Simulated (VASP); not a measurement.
# NaAu2 (Fd-3m) in VASP: notebook

One crystal, NaAu2, is run at these levels: PBE; tasks: single point.

Everything below comes from runs of VASP 6.6.1. Logs are shortened: lines on timing, memory, paths and dates and some standing lists are left out, and cuts for length are marked.

### Step 1. The cell of the first run

It takes space group Fd-3m (No. 227, cubic). Conventional cell: a = 8.004 Å, b = 8.004 Å, c = 8.004 Å, α = 90.00°, β = 90.00°, γ = 90.00°. Around Na (site symmetry -43m) lie 12 Au at 3.32 Å and 4 Na at 3.47 Å. Au (site symmetry -3m) is surrounded by 6 Au at 2.83 Å.

### Step 2. Single point, PBE (strained and moved within the space group)

Input file INCAR:

```
PREC = Accurate ; ENCUT = 520
EDIFF = 1E-6 ; ISMEAR = 0
SIGMA = 0.1 ; LREAL = F
LASPH = T ; NELM = 100
ALGO = Fast ; ISIF = 2
LWAVE = F ; LCHARG = T
GGA = PE ; LELF = T
LVHAR = T ; NBANDS = 38
```

Input file KPOINTS:

```
regular mesh
0
Gamma
  8 8 8
```

Input file POSCAR:

```
NaAu2
1.0
    0.0000000000      4.0018788000      4.0018788000
    4.0018788000      0.0000000000      4.0018788000
    4.0018788000      4.0018788000      0.0000000000
Na Au
2 4
Direct
    0.5000000000      0.5000000000      0.5000000000
    0.7500000000      0.7500000000      0.7500000000
    0.1250000000      0.1250000000      0.1250000000
    0.6250000000      0.1250000000      0.1250000000
    0.1250000000      0.1250000000      0.6250000000
    0.1250000000      0.6250000000      0.1250000000
```

Potentials or basis: VASP PAW PBE potentials, release 64 (Na_pv, Au).

Started as:

```console
$ cat potpaw_PBE.64/Na_pv/POTCAR potpaw_PBE.64/Au/POTCAR > POTCAR
$ mpirun -np 1 vasp_std > vasp.out
```

OUTCAR:

```text
PREC = Accurate
   ENCUT = 520
   EDIFF = 1E-6
   ISMEAR = 0
   LREAL = F
   LASPH = T
   NELM = 100
   ISIF = 2
   GGA = PE

 ion  position               nearest neighbor table
   1  0.500  0.500  0.500-
   2  0.750  0.750  0.750-
   3  0.125  0.125  0.125-   4 2.83   5 2.83   6 2.83   5 2.83   6 2.83   4 2.83
   4  0.625  0.125  0.125-   3 2.83   5 2.83   6 2.83   3 2.83   5 2.83   6 2.83
   5  0.125  0.125  0.625-   3 2.83   3 2.83   4 2.83   6 2.83   6 2.83   4 2.83
   6  0.125  0.625  0.125-   3 2.83   5 2.83   3 2.83   4 2.83   5 2.83   4 2.83

  LATTYP: Found a face centered cubic cell.
 ALAT       =     8.0037576000

  Lattice vectors:

 A1 = (   0.0000000000,   4.0018788000,   4.0018788000)
 A2 = (   4.0018788000,   0.0000000000,   4.0018788000)
 A3 = (   4.0018788000,   4.0018788000,   0.0000000000)

Analysis of symmetry for initial positions (statically):
=====================================================================
 Subroutine PRICEL returns:
 Original cell was already a primitive cell.

 Routine SETGRP: Setting up the symmetry group for a
 face centered cubic supercell.

 Subroutine GETGRP returns: Found 48 space group operations
 (whereof 24 operations were pure point group operations)
 out of a pool of 48 trial point group operations.

The static configuration has the point symmetry T_d .
 The point group associated with its full space group is O_h .

Analysis of symmetry for dynamics (positions and initial velocities):
=====================================================================
 Subroutine PRICEL returns:
 Original cell was already a primitive cell.

 Routine SETGRP: Setting up the symmetry group for a
 face centered cubic supercell.

 Subroutine GETGRP returns: Found 48 space group operations
 (whereof 24 operations were pure point group operations)
 out of a pool of 48 trial point group operations.

The dynamic configuration has the point symmetry T_d .
 The point group associated with its full space group is O_h .

 Subroutine INISYM returns: Found 48 space group operations
 (whereof 24 operations are pure point group operations),
 and found     1 'primitive' translations

----------------------------------------------------------------------------------------

                                     Primitive cell

  volume of cell :     128.1804

  direct lattice vectors                    reciprocal lattice vectors
     0.000000000  4.001878800  4.001878800    -0.124941315  0.124941315  0.124941315
     4.001878800  0.000000000  4.001878800     0.124941315 -0.124941315  0.124941315
     4.001878800  4.001878800  0.000000000     0.124941315  0.124941315 -0.124941315

  length of vectors
     5.659511274  5.659511274  5.659511274     0.216404706  0.216404706  0.216404706

  position of ions in fractional coordinates (direct lattice)
     0.500000000  0.500000000  0.500000000
     0.750000000  0.750000000  0.750000000
     0.125000000  0.125000000  0.125000000
     0.625000000  0.125000000  0.125000000
     0.125000000  0.125000000  0.625000000
     0.125000000  0.625000000  0.125000000

  ion indices of the primitive-cell ions
   primitive index   ion index
                 1           1
                 2           2
                 3           3
                 4           4
                 5           5
                 6           6

----------------------------------------------------------------------------------------

 KPOINTS: regular mesh

Automatic generation of k-mesh.
 Grid dimensions read from file:
 generate k-points for:    8    8    8

 Generating k-lattice:

  Cartesian coordinates                     Fractional coordinates (reciprocal lattice)
    -0.015617664  0.015617664  0.015617664     0.125000000  0.000000000  0.000000000
     0.015617664 -0.015617664  0.015617664     0.000000000  0.125000000  0.000000000
     0.015617664  0.015617664 -0.015617664     0.000000000  0.000000000  0.125000000

  Length of vectors
     0.027050588  0.027050588  0.027050588

  Shift w.r.t. Gamma in fractional coordinates (k-lattice)
     0.000000000  0.000000000  0.000000000

 Subroutine IBZKPT returns following result:
 ===========================================

 Found     29 irreducible k-points:

 Following reciprocal coordinates:
            Coordinates               Weight
  0.000000  0.000000  0.000000      1.000000
  0.125000  0.000000  0.000000      8.000000
  0.250000  0.000000  0.000000      8.000000
  0.375000  0.000000  0.000000      8.000000
  0.500000  0.000000  0.000000      4.000000
  0.125000  0.125000  0.000000      6.000000
[... 16 lines left out ...]
  0.500000  0.250000  0.125000     48.000000
 -0.375000  0.250000  0.125000     24.000000
 [... further k-points ...]
   k-points           NKPTS =     29   k-points in BZ     NKDIM =     29   number of bands    NBANDS=     38
   number of dos      NEDOS =    301   number of ions     NIONS =      6
   total plane-waves  NPLWV =  74088
   dimension x,y,z NGX =    42 NGY =   42 NGZ =   42
   dimension x,y,z NGXF=    84 NGYF=   84 NGZF=   84
   ions per type =               2   4
   NGX,Y,Z   is equivalent  to a cutoff of  12.34, 12.34, 12.34 a.u.
   NGXF,Y,Z  is equivalent  to a cutoff of  24.67, 24.67, 24.67 a.u.
 SYSTEM =  unknown system
   PREC   = accura    normal or accurate (medium, high low for compatibility)
   ISTART =      0    job   : 0-new  1-cont  2-samecut
   ICHARG =      2    charge: 1-file 2-atom 10-const
   ISPIN  =      1    spin polarized calculation?
   LNONCOLLINEAR =      F non collinear calculations
   LSORBIT =      F    spin-orbit coupling
   LASPH  =      T    aspherical Exc in radial PAW
   ENCUT  =  520.0 eV  38.22 Ry    6.18 a.u.  10.52 10.52 10.52*2*pi/ulx,y,z
   NELM   =    100;   NELMIN=  2; NELMDL= -5     # of ELM steps
   EDIFF  = 0.1E-05   stopping-criterion for ELM
   LREAL  =      F    real-space projection
   EDIFFG = 0.1E-04   stopping-criterion for IOM
   NSW    =      0    number of steps for IOM
   IBRION =     -1    ionic relax: 0-MD 1-quasi-New 2-CG
   NFREE  =      0    steps in history (QN), initial steepest desc. (CG)
   ISIF   =      2    stress and relaxation
   ISYM   =      2    0-nonsym 1-usesym 2-fastsym
   POTIM  = 0.5000    time-step for ionic-motion
   TEBEG  =    0.0;   TEEND  =   0.0 temperature during run
   PSTRESS=    0.0 pullay stress
   NELECT =      58.0000    total number of electrons
   NUPDOWN=      -1.0000    fix difference up-down
   EMIN   =  10.00;   EMAX   =-10.00  energy-range for DOS
   EFERMI =   0.00;   METHOD = LEGACY
   ISMEAR =     0;   SIGMA  =   0.10  broadening in eV -4-tet -1-fermi 0-gaus
   EFERMI_NEDOS =   21; number of points for ismear=-14 and -15
   IALGO  =     68    algorithm
   IMIX   =      4    mixing-type and parameters
     AMIX     =   0.40;   BMIX     =  1.00
     AMIX_MAG =   1.60;   BMIX_MAG =  1.00
  volume/ion in A,a.u.               =      21.36       144.17
  Fermi-wavevector in a.u.,A,eV,Ry     =   1.256831  2.375066 21.492093  1.579624
  Thomas-Fermi vector in A             =   2.390520
   LORBIT       =      0    0 simple, 1 ext, 2 COOP (PROOUT), +10 PAW based schemes
   GGA     = PE    functional components
   LHFCALC =     F    Hartree Fock is set to
   AEXX    =    0.0000 exact exchange contribution
   IVDW    =     0    specifies the selected vdW correction
   LEPSILON=     F    determine dielectric tensor
   LRPA    =     F    only Hartree local field effects (RPA)
 non-spin polarized calculation
 RMM-DIIS sequential band-by-band and
 Gauss-broadening in eV      SIGMA  =   0.10
  energy-cutoff  :      520.00
  volume of cell :      128.18
 maximum number of plane-waves:      3479
   NGX = 21   NGY = 21   NGZ = 21

 number of electron      57.9999990 magnetization

 Free energy of the ion-electron system (eV)
  ---------------------------------------------------
  ext. energy  EPLUGINS =         0.00000000
  ---------------------------------------------------
  free energy    TOTEN  =       -17.73857914 eV

  energy without entropy =      -17.73045054  energy(sigma->0) =      -17.73451484

 E-fermi :   4.9355     XC(G=0): -10.1300

 val. band max:        4.9333462808   @ k =   0.3750   0.1250   0.0000
 cond. band min:       5.0408626261   @ k =  -0.1250   0.1250   0.0000
 fundamental gap:      0.1075163453
 Fermi energy:         4.9355377807

 k-point     1 :       0.0000    0.0000    0.0000
  band No.  band energies     occupation
      1     -19.0888      2.00000
      2     -19.0888      2.00000
      3     -19.0888      2.00000
      4     -19.0674      2.00000
      5     -19.0674      2.00000
      6     -19.0674      2.00000
[... 30 lines left out ...]
     37      10.1681      0.00000
     38      12.0709      0.00000

 k-point     2 :       0.1250    0.0000    0.0000
  band No.  band energies     occupation
      1     -19.0891      2.00000
      2     -19.0891      2.00000
      3     -19.0887      2.00000
      4     -19.0677      2.00000
      5     -19.0671      2.00000
      6     -19.0671      2.00000
[... 30 lines left out ...]
     37      10.6064      0.00000
     38      11.3713      0.00000

 k-point     3 :       0.2500    0.0000    0.0000
  band No.  band energies     occupation
      1     -19.0899      2.00000
      2     -19.0899      2.00000
      3     -19.0885      2.00000
      4     -19.0682      2.00000
      5     -19.0663      2.00000
      6     -19.0663      2.00000
[... 30 lines left out ...]
     37      10.9280      0.00000
[... 781 lines left out ...]
 k-point    23 :       0.5000    0.2500    0.1250
  band No.  band energies     occupation
      1     -19.0930      2.00000
      2     -19.0915      2.00000
      3     -19.0846      2.00000
      4     -19.0720      2.00000
      5     -19.0648      2.00000
      6     -19.0637      2.00000
[... 30 lines left out ...]
     37      11.7178      0.00000
     38      13.2450      0.00000

 k-point    24 :      -0.3750    0.2500    0.1250
  band No.  band energies     occupation
      1     -19.0934      2.00000
      2     -19.0918      2.00000
      3     -19.0841      2.00000
      4     -19.0724      2.00000
      5     -19.0645      2.00000
      6     -19.0633      2.00000
[... 30 lines left out ...]
     37      11.9268      0.00000
     38      12.9860      0.00000

 [... further k-points ...]

------------------------ aborting loop because EDIFF is reached ----------------------------------------

  FORCE on cell =-STRESS in cart. coord.  units (eV):
  Direction    XX          YY          ZZ          XY          YZ          ZX
  --------------------------------------------------------------------------------------
  -------------------------------------------------------------------------------------
  Total       -1.3693142     -1.3693142     -1.3693142     -0.0000000      0.0000000      0.0000000
  in kB      -17.1155917    -17.1155917    -17.1155917     -0.0000000      0.0000000      0.0000000
  external PRESSURE =     -17.1155917 kB  Pullay stress =       0.0000000 kB

 VOLUME and BASIS-vectors are now :
 -----------------------------------------------------------------------------
  energy-cutoff  :      520.00
  volume of cell :      128.18
      direct lattice vectors                 reciprocal lattice vectors
     0.000000000  4.001878800  4.001878800    -0.124941315  0.124941315  0.124941315
     4.001878800  0.000000000  4.001878800     0.124941315 -0.124941315  0.124941315
     4.001878800  4.001878800  0.000000000     0.124941315  0.124941315 -0.124941315

 POSITION                                       TOTAL-FORCE (eV/Angst)
 -----------------------------------------------------------------------------------
      4.00188      4.00188      4.00188         0.000000      0.000000      0.000000
      6.00282      6.00282      6.00282        -0.000000     -0.000000     -0.000000
      1.00047      1.00047      1.00047        -0.000000      0.000000      0.000000
      1.00047      3.00141      3.00141        -0.000000      0.000000      0.000000
      3.00141      3.00141      1.00047        -0.000000      0.000000      0.000000
      3.00141      1.00047      3.00141        -0.000000      0.000000      0.000000
 -----------------------------------------------------------------------------------
    total drift:                                0.000000     -0.000000      0.000000

  FREE ENERGIE OF THE ION-ELECTRON SYSTEM (eV)
  ---------------------------------------------------
  free  energy   TOTEN  =       -17.7385791422 eV

  energy  without entropy=      -17.7304505384  energy(sigma->0) =      -17.73451484
```

It took 2.1 min on 1 thread of Intel Xeon Platinum 8488C (Sapphire Rapids), shared host; peak memory 0.31 GiB.

Results:

```yaml
Free_energy: -17.7386 eV
Pressure: -1.7 GPa
Band_gap_on_the_k_mesh: none (metal or under the smearing width)
```

Levels at points of the mesh, in eV from the Fermi level:
```
           k point  band 25  band 26  band 27  band 28  band 29  band 30  band 31  band 32  band 33  band 34
(0.00, 0.00, 0.00)    -1.43    -1.43    -1.43     0.32     1.23     1.23     1.23     3.32     3.32     3.39
(0.50, 0.00, 0.00)    -2.88    -2.79    -2.79    -1.43     0.65     1.94     1.94     1.99     1.99     5.37
(0.50, 0.50, 0.00)    -2.90    -2.90    -2.82    -2.82     0.53     0.53     0.91     0.91     6.92     6.92
```

The run has no spin-orbit coupling, so splittings on Au are missing.

[end of part 1 of 2]
